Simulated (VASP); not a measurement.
# EuZn2P2: structure and properties in VASP, part 5 of 10

How well does PBEsol + U reproduce what experiment finds for EuZn2P2? The cell is relaxed first, and properties follow on it. The start is a computed cell from the Materials Project.

VASP 6.6.1, plane waves and PAW; the level of theory is named at each step.

Still holding for the runs below: The cell holds one magnetic atom, so no antiferromagnetic order fits into it. Experiment finds antiferromagnetic order in this phase (below 23 K, arxiv:2203.12739), so this ferromagnetic run describes another state. The k-mesh is coarse for a metal.

So far. Step 3 (Second relaxation): It ends with a largest force of 0.008 eV/Å and a pressure of -0.04 GPa. The volume moved by under 0.01 %: the run met its threshold at the first step. Step 4 (Density, ELF and potential (PBEsol + U)): In this run the pressure is -0.03 GPa, small enough to go on. The relaxed cell has a = 4.031, c = 6.853 Å (conventional setting).

## (5) Bands along the symmetry lines (PBEsol + U)

This step: PBEsol, DFT+U (Eu f 5 eV), spin-polarised from a ferromagnetic start; plane waves and PAW (Eu, Zn, P) (VASP 6.6.1).

Levels along the symmetry lines show where the bands peak and cross; KPOINTS_OPT computes them in the converged potential.

INCAR

```
SYSTEM = EuZn2P2
PREC = Accurate
ENCUT = 450
EDIFF = 1E-06
NELM = 150
ISMEAR = 0
SIGMA = 0.05
LREAL = .FALSE.
ALGO = Normal
GGA = PS
NBANDS = 43
ISPIN = 2
MAGMOM = 6.703 -0.004 -0.004 -0.028 -0.028
LDAU = .TRUE.
LDAUTYPE = 2
LDAUL = 3 -1 -1
LDAUU = 5 0 0
LDAUJ = 0 0 0
LDAUPRINT = 1
LASPH = .TRUE.
LMAXMIX = 6
AMIX = 0.2
BMIX = 1E-04
AMIX_MAG = 0.8
BMIX_MAG = 1E-04
LORBIT = 11
LWAVE = .FALSE.
LCHARG = .FALSE.
KPAR = 4
```

POSCAR

```
EuZn2P2
1.0
    4.0311289793      0.0000000000      0.0000000000
   -2.0155644897      3.4910601020      0.0000000000
    0.0000000000      0.0000000000      6.8528054717
Eu Zn P
1 2 2
Direct
    0.0000000000      0.0000000000      0.0000000000
    0.6666666700      0.3333333300      0.3670823366
    0.3333333300      0.6666666700      0.6329176634
    0.6666666700      0.3333333300      0.7313553641
    0.3333333300      0.6666666700      0.2686446359
```

KPOINTS

```
Automatic mesh
0
Gamma
6 6 4
0 0 0
```

KPOINTS_OPT

```
Line mode
16
Line-mode
Reciprocal
  0.00000000   0.00000000   0.00000000 GAMMA
  0.50000000   0.00000000   0.00000000 M

  0.50000000   0.00000000   0.00000000 M
  0.33333333   0.33333333   0.00000000 K

  0.33333333   0.33333333   0.00000000 K
  0.00000000   0.00000000   0.00000000 GAMMA

  0.00000000   0.00000000   0.00000000 GAMMA
  0.00000000   0.00000000   0.50000000 A

  0.00000000   0.00000000   0.50000000 A
  0.50000000   0.00000000   0.50000000 L

  0.50000000   0.00000000   0.50000000 L
  0.33333333   0.33333333   0.50000000 H

  0.33333333   0.33333333   0.50000000 H
  0.00000000   0.00000000   0.50000000 A

  0.50000000   0.00000000   0.50000000 L
  0.50000000   0.00000000   0.00000000 M

  0.33333333   0.33333333   0.00000000 K
  0.33333333   0.33333333   0.50000000 H
```

The projector-augmented-wave data sets are Eu, Zn and P (PBE family, release 64).

Command:

```sh
$ mpirun -np 4 vasp_std
```

Output:

```text
[... set-up lines as in an earlier step ...]
 entering main loop
       N       E                     dE             d eps       ncg     rms          rms(c)
DAV:   1     0.333494114161E+03    0.33349E+03   -0.18485E+04  6006   0.380E+03
DAV:   2     0.340926765824E+02   -0.29940E+03   -0.25883E+03  5366   0.437E+02
DAV:   3    -0.197092117071E+02   -0.53802E+02   -0.52219E+02  5026   0.139E+02
DAV:   4    -0.248578475563E+02   -0.51486E+01   -0.51077E+01  7230   0.378E+01
DAV:   5    -0.255381148494E+02   -0.68027E+00   -0.67912E+00  7728   0.117E+01    0.376E+01
DAV:   6    -0.294168774834E+02   -0.38788E+01   -0.29500E+00  7066   0.356E+01    0.205E+01
DAV:   7    -0.293926884495E+02    0.24189E-01   -0.15524E+00  6696   0.126E+01    0.137E+01
DAV:   8    -0.293650705699E+02    0.27618E-01   -0.45500E-01  6789   0.735E+00    0.962E+00
DAV:   9    -0.293649625125E+02    0.10806E-03   -0.68168E-02  7584   0.220E+00    0.467E+00
DAV:  10    -0.293664789569E+02   -0.15164E-02   -0.12522E-02  6618   0.113E+00    0.219E+00
DAV:  11    -0.293610414222E+02    0.54375E-02   -0.14832E-02  6421   0.142E+00    0.652E-01
DAV:  12    -0.293605114568E+02    0.52997E-03   -0.23204E-03  5618   0.230E-01    0.382E-01
DAV:  13    -0.293604396278E+02    0.71829E-04   -0.73067E-04  6432   0.184E-01    0.239E-01
DAV:  14    -0.293604565996E+02   -0.16972E-04   -0.91901E-05  7232   0.764E-02    0.195E-01
DAV:  15    -0.293604571615E+02   -0.56182E-06   -0.17903E-05  6805   0.324E-02    0.509E-02
DAV:  16    -0.293604528601E+02    0.43014E-05   -0.11059E-05  6336   0.408E-02    0.245E-02
DAV:  17    -0.293604526419E+02    0.21816E-06   -0.58841E-06  5597   0.143E-02
   1 F= -.29360453E+02 E0= -.29360163E+02  d E =-.578312E-03  mag=     7.0000
 Start KPOINTS_OPT (optional k-point list driver)
k-point batch [1-24\144]
       N       E                     dE             ncg
DAV:   1     0.400168926662E+04   -0.19110E+05     6012
DAV:   2    -0.337008691544E+04   -0.73718E+04     5449
DAV:   3    -0.454433325119E+04   -0.11742E+04     5713
DAV:   4    -0.462934356971E+04   -0.85010E+02     7313
DAV:   5    -0.463627180050E+04   -0.69282E+01     7562
DAV:   6    -0.463701381382E+04   -0.74201E+00     7101
DAV:   7    -0.463705240539E+04   -0.38592E-01     7157
DAV:   8    -0.463705583279E+04   -0.34274E-02     6448
DAV:   9    -0.463705627080E+04   -0.43802E-03     6501
DAV:  10    -0.463705630637E+04   -0.35569E-04     4792
DAV:  11    -0.463705631297E+04   -0.66015E-05     3997
DAV:  12    -0.463705631387E+04   -0.89532E-06     3338
[...]
k-point batch [121-144\144]
       N       E                     dE             ncg
DAV:   1     0.402363199445E+04   -0.33158E+05     5852
DAV:   2    -0.344506684267E+04   -0.74687E+04     5494
DAV:   3    -0.465393533108E+04   -0.12089E+04     5625
DAV:   4    -0.473766120422E+04   -0.83726E+02     7350
DAV:   5    -0.474407103231E+04   -0.64098E+01     7538
DAV:   6    -0.474477154887E+04   -0.70052E+00     7056
DAV:   7    -0.474480179318E+04   -0.30244E-01     6832
DAV:   8    -0.474480548782E+04   -0.36946E-02     6920
DAV:   9    -0.474480579523E+04   -0.30741E-03     6128
DAV:  10    -0.474480583035E+04   -0.35120E-04     5096
DAV:  11    -0.474480583620E+04   -0.58461E-05     4040
DAV:  12    -0.474480583715E+04   -0.95720E-06     3744
```

Run time: 1.9 min. Hardware: 4 MPI ranks of Intel Xeon 6975P-C (Granite Rapids), shared host; peak memory 1.6 GiB; 7.5 min of CPU time.

OUTCAR, selected parts (step 5):

```text
   k-points           NKPTS =     24   k-points in BZ     NKDIM =     24   number of bands    NBANDS=     43

   NELECT =      51.0000    total number of electrons

atom =   1  type =  1  l = 3

 onsite density matrix

spin component  1

spin component  2

  0.0016  0.0000 -0.0000  0.0013  0.0000 -0.0000 -0.0000
  0.0000  0.0031 -0.0000  0.0000 -0.0005 -0.0000  0.0000
 -0.0000 -0.0000  0.0015 -0.0000 -0.0000 -0.0005 -0.0000
  0.0013  0.0000 -0.0000  0.0014  0.0000 -0.0000 -0.0000
  0.0000 -0.0005 -0.0000  0.0000  0.0015  0.0000 -0.0000
 -0.0000 -0.0000 -0.0005 -0.0000  0.0000  0.0031  0.0000
 -0.0000  0.0000 -0.0000 -0.0000 -0.0000  0.0000  0.0008

 occupancies and eigenvectors

  o =  0.0002  v =  0.0000  0.0000  0.0000  0.0000  0.0000  0.0000  0.0000  0.6826  0.0000  0.0000 -0.7308 -0.0000 -0.0000 -0.0000      0.0000  0.0000  0.0000  0.0000  0.0000  0.0000  0.0000  0.0000  0.0000  0.0000  0.0000  0.0000  0.0000  0.0000
  o =  0.0008  v =  0.0000  0.0000  0.0000  0.0000  0.0000  0.0000  0.0000  0.0000  0.0000  0.0000  0.0000  0.0000  0.0000  1.0000      0.0000  0.0000  0.0000  0.0000  0.0000  0.0000  0.0000  0.0000  0.0000  0.0000  0.0000  0.0000  0.0000  0.0000
  o =  0.0013  v =  0.0000  0.0000  0.0000  0.0000  0.0000  0.0000  0.0000 -0.0000  0.1820  0.7119 -0.0000  0.6482  0.1999 -0.0000      0.0000  0.0000  0.0000  0.0000  0.0000  0.0000  0.0000  0.0000  0.0000  0.0000  0.0000  0.0000  0.0000  0.0000
  o =  0.0013  v =  0.0000  0.0000  0.0000  0.0000  0.0000  0.0000  0.0000  0.0000 -0.1999  0.6482  0.0000 -0.7119  0.1820 -0.0000      0.0000  0.0000  0.0000  0.0000  0.0000  0.0000  0.0000  0.0000  0.0000  0.0000  0.0000  0.0000  0.0000  0.0000
  o =  0.0028  v =  0.0000  0.0000  0.0000  0.0000  0.0000  0.0000  0.0000  0.7308 -0.0000 -0.0000  0.6826  0.0000  0.0000 -0.0000      0.0000  0.0000  0.0000  0.0000  0.0000  0.0000  0.0000  0.0000  0.0000  0.0000  0.0000  0.0000  0.0000  0.0000
  o =  0.0033  v =  0.0000  0.0000  0.0000  0.0000  0.0000  0.0000  0.0000  0.0000  0.6556 -0.1980  0.0000 -0.1841  0.7051  0.0000      0.0000  0.0000  0.0000  0.0000  0.0000  0.0000  0.0000  0.0000  0.0000  0.0000  0.0000  0.0000  0.0000  0.0000
  o =  0.0033  v =  0.0000  0.0000  0.0000  0.0000  0.0000  0.0000  0.0000  0.0000  0.7051  0.1841  0.0000 -0.1980 -0.6556 -0.0000      0.0000  0.0000  0.0000  0.0000  0.0000  0.0000  0.0000  0.0000  0.0000  0.0000  0.0000  0.0000  0.0000  0.0000
  o =  0.9589  v =  0.0000  0.4296 -0.5699 -0.0000 -0.5114  0.4787 -0.0000  0.0000  0.0000  0.0000  0.0000  0.0000  0.0000  0.0000      0.0000  0.0000  0.0000  0.0000  0.0000  0.0000  0.0000  0.0000  0.0000  0.0000  0.0000  0.0000  0.0000  0.0000
  o =  0.9589  v = -0.0000 -0.4787 -0.5114  0.0000  0.5699  0.4296 -0.0000  0.0000  0.0000  0.0000  0.0000  0.0000  0.0000  0.0000      0.0000  0.0000  0.0000  0.0000  0.0000  0.0000  0.0000  0.0000  0.0000  0.0000  0.0000  0.0000  0.0000  0.0000
  o =  0.9643  v =  0.9966 -0.0000 -0.0000  0.0822  0.0000  0.0000 -0.0000  0.0000  0.0000  0.0000  0.0000  0.0000  0.0000  0.0000      0.0000  0.0000  0.0000  0.0000  0.0000  0.0000  0.0000  0.0000  0.0000  0.0000  0.0000  0.0000  0.0000  0.0000
  o =  0.9714  v =  0.0000  0.0000  0.0000  0.0000  0.0000  0.0000  1.0000  0.0000  0.0000  0.0000  0.0000  0.0000  0.0000  0.0000      0.0000  0.0000  0.0000  0.0000  0.0000  0.0000  0.0000  0.0000  0.0000  0.0000  0.0000  0.0000  0.0000  0.0000
  o =  0.9717  v = -0.0000 -0.5114 -0.4787  0.0000 -0.4296 -0.5699  0.0000  0.0000  0.0000  0.0000  0.0000  0.0000  0.0000  0.0000      0.0000  0.0000  0.0000  0.0000  0.0000  0.0000  0.0000  0.0000  0.0000  0.0000  0.0000  0.0000  0.0000  0.0000
  o =  0.9717  v =  0.0000  0.5699 -0.4296 -0.0000  0.4787 -0.5114  0.0000  0.0000  0.0000  0.0000  0.0000  0.0000  0.0000  0.0000      0.0000  0.0000  0.0000  0.0000  0.0000  0.0000  0.0000  0.0000  0.0000  0.0000  0.0000  0.0000  0.0000  0.0000
  o =  0.9723  v = -0.0822  0.0000 -0.0000  0.9966  0.0000 -0.0000  0.0000  0.0000  0.0000  0.0000  0.0000  0.0000  0.0000  0.0000      0.0000  0.0000  0.0000  0.0000  0.0000  0.0000  0.0000  0.0000  0.0000  0.0000  0.0000  0.0000  0.0000  0.0000

 E-fermi :   4.4669

 spin component 1
 k-point     1 :       0.0000    0.0000    0.0000
  band No.  band energies     occupation
    ...
     23       3.4250      1.00000
     24       3.5076      1.00000
     25       3.5076      1.00000
     26       3.5908      1.00000
     27       4.4221      0.89785
     28       4.5320      0.03294
     29       4.5320      0.03294
     30       5.1890      0.00000
     31       5.3382      0.00000
     32       5.9959      0.00000
    ...

 k-point     2 :       0.1667    0.0000    0.0000
  band No.  band energies     occupation
    ...
     25       3.5143      1.00000
     26       3.5940      1.00000
     27       3.6893      1.00000
     28       3.9935      1.00000
     29       4.0076      1.00000
     30       5.4145      0.00000
     31       6.0151      0.00000
     32       6.9274      0.00000
     33       7.2264      0.00000
     34       7.2635      0.00000
    ...

  Total       -0.0233897     -0.0233897      0.0057050      0.0000000      0.0000000      0.0000000
  in kB       -0.3885824     -0.3885824      0.0947799      0.0000000      0.0000000      0.0000000
  external PRESSURE =      -0.2274616 kB  Pullay stress =       0.0000000 kB

 POSITION                                       TOTAL-FORCE (eV/Angst)
 -----------------------------------------------------------------------------------
      0.00000      0.00000      0.00000         0.000000      0.000000      0.000000
      2.01556      1.16369      2.51554        -0.000000     -0.000000      0.007493
     -0.00000      2.32737      4.33726         0.000000      0.000000     -0.007493
      2.01556      1.16369      5.01184        -0.000000      0.000000      0.002168
     -0.00000      2.32737      1.84097         0.000000     -0.000000     -0.002168
 -----------------------------------------------------------------------------------
    total drift:                               -0.000000     -0.000000      0.000000

  FREE ENERGIE OF THE ION-ELECTRON SYSTEM (eV)
  ---------------------------------------------------
  free  energy   TOTEN  =       -29.3604526419 eV

  energy  without entropy=      -29.3598743297  energy(sigma->0) =      -29.36016349

[... 10 parts as in an earlier step ...]

[... 13 further parts left out ...]
```

Spin-orbit coupling is off here; with elements this heavy it splits and shifts levels by tenths of an eV or more.

This step gave:

```
SCF cycles : 17
bands      : 43
pressure   : -0.02275 GPa
```

Spin up. Electronic bands along the path, in eV, zero at the Fermi level; # counts the bands kept:

```csv
point,#20,#21,#22,#23,#24,#25,#26,#27
Γ,-0.88,-0.04,0.07,0.07,0.72,0.87,1.53,1.99
0.47 of the way,-0.88,-0.87,-0.65,-0.65,0.71,1.86,2.85,3.03
M,-0.94,-0.93,-0.85,-0.78,0.00,2.37,2.82,4.29
0.47 of the way,-0.93,-0.92,-0.91,-0.85,1.29,2.53,2.84,3.81
K,-0.96,-0.92,-0.92,-0.87,2.75,2.81,2.81,3.19
0.47 of the way,-0.92,-0.91,-0.87,-0.68,1.39,2.02,2.70,3.49
Γ,-0.88,-0.04,0.07,0.07,0.72,0.87,1.53,1.99
0.53 of the way,-0.88,-0.77,-0.27,-0.27,0.42,1.73,2.04,2.04
A,-0.90,-0.88,-0.51,-0.51,0.32,1.89,1.96,1.96
0.53 of the way,-0.92,-0.90,-0.87,-0.59,0.81,1.79,2.42,2.76
L,-0.94,-0.90,-0.58,-0.56,0.03,1.39,2.10,2.57
0.47 of the way,-0.93,-0.89,-0.86,-0.75,0.68,2.16,2.35,3.12
H,-0.94,-0.89,-0.89,-0.88,1.60,1.60,3.71,4.36
0.47 of the way,-0.91,-0.86,-0.86,-0.80,1.41,1.52,2.53,3.31
A,-0.90,-0.88,-0.51,-0.51,0.32,1.89,1.96,1.96
jump to L,-0.94,-0.90,-0.58,-0.56,0.03,1.39,2.10,2.57
0.47 of the way,-0.94,-0.92,-0.81,-0.67,0.11,2.03,2.10,3.27
M,-0.94,-0.93,-0.85,-0.78,0.00,2.37,2.82,4.29
jump to K,-0.96,-0.92,-0.92,-0.87,2.75,2.81,2.81,3.19
0.47 of the way,-0.95,-0.91,-0.91,-0.88,2.07,2.07,3.19,3.98
H,-0.94,-0.89,-0.89,-0.88,1.60,1.60,3.71,4.36
```

Of the projections kept (Eu, Zn, P), the largest for each band there; the rest of the weight can lie on other orbitals:

```csv
point,#20,#21,#22,#23,#24,#25,#26,#27
Γ,Eu 1.00,P 0.44,Eu 0.49,Eu 0.49,Zn 0.53,Eu 0.54,P 0.45,Eu 0.68
M,Eu 1.00,Eu 1.00,Eu 0.99,Eu 0.98,Zn 0.48,Zn 0.45,Zn 0.46,Eu 0.49
K,Eu 0.99,Eu 0.99,Eu 0.99,Eu 1.00,Eu 0.46,Eu 0.43,Eu 0.43,Eu 0.57
Γ,Eu 1.00,P 0.44,Eu 0.49,Eu 0.49,Zn 0.53,Eu 0.54,P 0.45,Eu 0.68
A,Eu 0.98,Eu 1.00,Eu 0.78,Eu 0.78,Zn 0.64,Zn 0.52,Eu 0.72,Eu 0.72
L,Eu 1.00,Eu 0.99,Eu 0.80,Eu 0.86,Eu 0.67,Zn 0.67,Zn 0.45,Zn 0.63
```

Spin down. Electronic bands along the path, in eV, zero at the Fermi level; v1 is the highest filled band, c1 the lowest empty one:

| point | v4 | v3 | v2 | v1 | c1 | c2 | c3 | c4 |
| --- | --- | --- | --- | --- | --- | --- | --- | --- |
| Γ | -1.91 | -0.50 | -0.48 | -0.48 | 0.46 | 1.28 | 1.75 | 2.42 |
| 0.47 of the way | -2.94 | -2.35 | -1.42 | -1.40 | 0.97 | 2.14 | 2.99 | 3.34 |
| M | -3.01 | -2.88 | -2.79 | -2.08 | 0.25 | 2.67 | 2.88 | 4.70 |
| 0.47 of the way | -3.89 | -2.92 | -2.65 | -2.21 | 1.48 | 2.82 | 3.07 | 4.02 |
| K | -4.94 | -2.59 | -2.59 | -2.44 | 2.89 | 3.09 | 3.09 | 3.50 |
| 0.47 of the way | -3.66 | -3.04 | -2.22 | -1.34 | 1.74 | 2.17 | 3.11 | 3.57 |
| Γ | -1.91 | -0.50 | -0.48 | -0.48 | 0.46 | 1.28 | 1.75 | 2.42 |
| 0.53 of the way | -1.75 | -1.64 | -0.83 | -0.83 | 0.44 | 1.78 | 2.51 | 2.51 |
| A | -1.39 | -1.39 | -1.31 | -1.31 | 0.43 | 1.80 | 2.42 | 2.42 |
| 0.53 of the way | -2.73 | -2.64 | -1.83 | -1.31 | 1.07 | 1.92 | 2.46 | 3.03 |
| L | -3.37 | -3.27 | -1.49 | -1.37 | 0.47 | 1.30 | 2.35 | 2.76 |
| 0.47 of the way | -3.82 | -3.20 | -2.36 | -1.73 | 1.03 | 2.29 | 2.45 | 3.33 |
| H | -4.36 | -3.34 | -2.50 | -2.50 | 1.94 | 1.94 | 4.23 | 4.33 |
| 0.47 of the way | -3.10 | -2.70 | -1.98 | -1.80 | 1.66 | 1.78 | 2.89 | 3.36 |
| A | -1.39 | -1.39 | -1.31 | -1.31 | 0.43 | 1.80 | 2.42 | 2.42 |
| jump to L | -3.37 | -3.27 | -1.49 | -1.37 | 0.47 | 1.30 | 2.35 | 2.76 |
| 0.47 of the way | -3.21 | -3.13 | -2.05 | -1.72 | 0.40 | 2.06 | 2.30 | 3.46 |
| M | -3.01 | -2.88 | -2.79 | -2.08 | 0.25 | 2.67 | 2.88 | 4.70 |
| jump to K | -4.94 | -2.59 | -2.59 | -2.44 | 2.89 | 3.09 | 3.09 | 3.50 |
| 0.47 of the way | -4.74 | -2.79 | -2.55 | -2.55 | 2.39 | 2.39 | 3.33 | 4.19 |
| H | -4.36 | -3.34 | -2.50 | -2.50 | 1.94 | 1.94 | 4.23 | 4.33 |

Of the projections kept (Eu, Zn, P), the largest for each band there; the rest of the weight can lie on other orbitals:

```csv
point,v4,v3,v2,v1,c1,c2,c3,c4
Γ,P 0.58,P 0.77,P 0.72,P 0.72,Zn 0.76,P 0.44,Zn 0.43,Eu 0.55
M,P 0.59,P 0.58,P 0.56,P 0.61,Zn 0.56,Zn 0.49,Zn 0.50,Eu 0.46
K,P 0.55,P 0.58,P 0.58,P 0.58,Zn 0.45,Zn 0.40,Zn 0.40,Eu 0.49
Γ,P 0.58,P 0.77,P 0.72,P 0.72,Zn 0.76,P 0.44,Zn 0.43,Eu 0.55
A,P 0.61,P 0.61,P 0.63,P 0.63,Zn 0.70,Zn 0.61,Eu 0.59,Eu 0.59
L,P 0.59,P 0.58,P 0.66,P 0.69,Eu 0.60,Zn 0.77,Zn 0.48,Zn 0.64
```

There is no gap at this level; the bands overlap by 0.06 eV.

[end of part 5 of 10]

[Lines on the potential files, build, host, timing and source positions are cut from VASP's logs without a mark.]

[Logs are printed without paths, hosts, clocks, repeated set-up lines and the standing remarks that a program may print on its own settings, such as how far it seeks lower states.]

[Hosts, paths, dates, database ids (printed as entryN), source tags and the programs' standing remarks are cut or masked in the printed files.]

[A measured line is paired with the nearest computed mode of its activity, which favours agreement.]

[In band tables of VASP the shares of atoms and orbitals are scaled to a sum of 1 inside the atoms' spheres.]
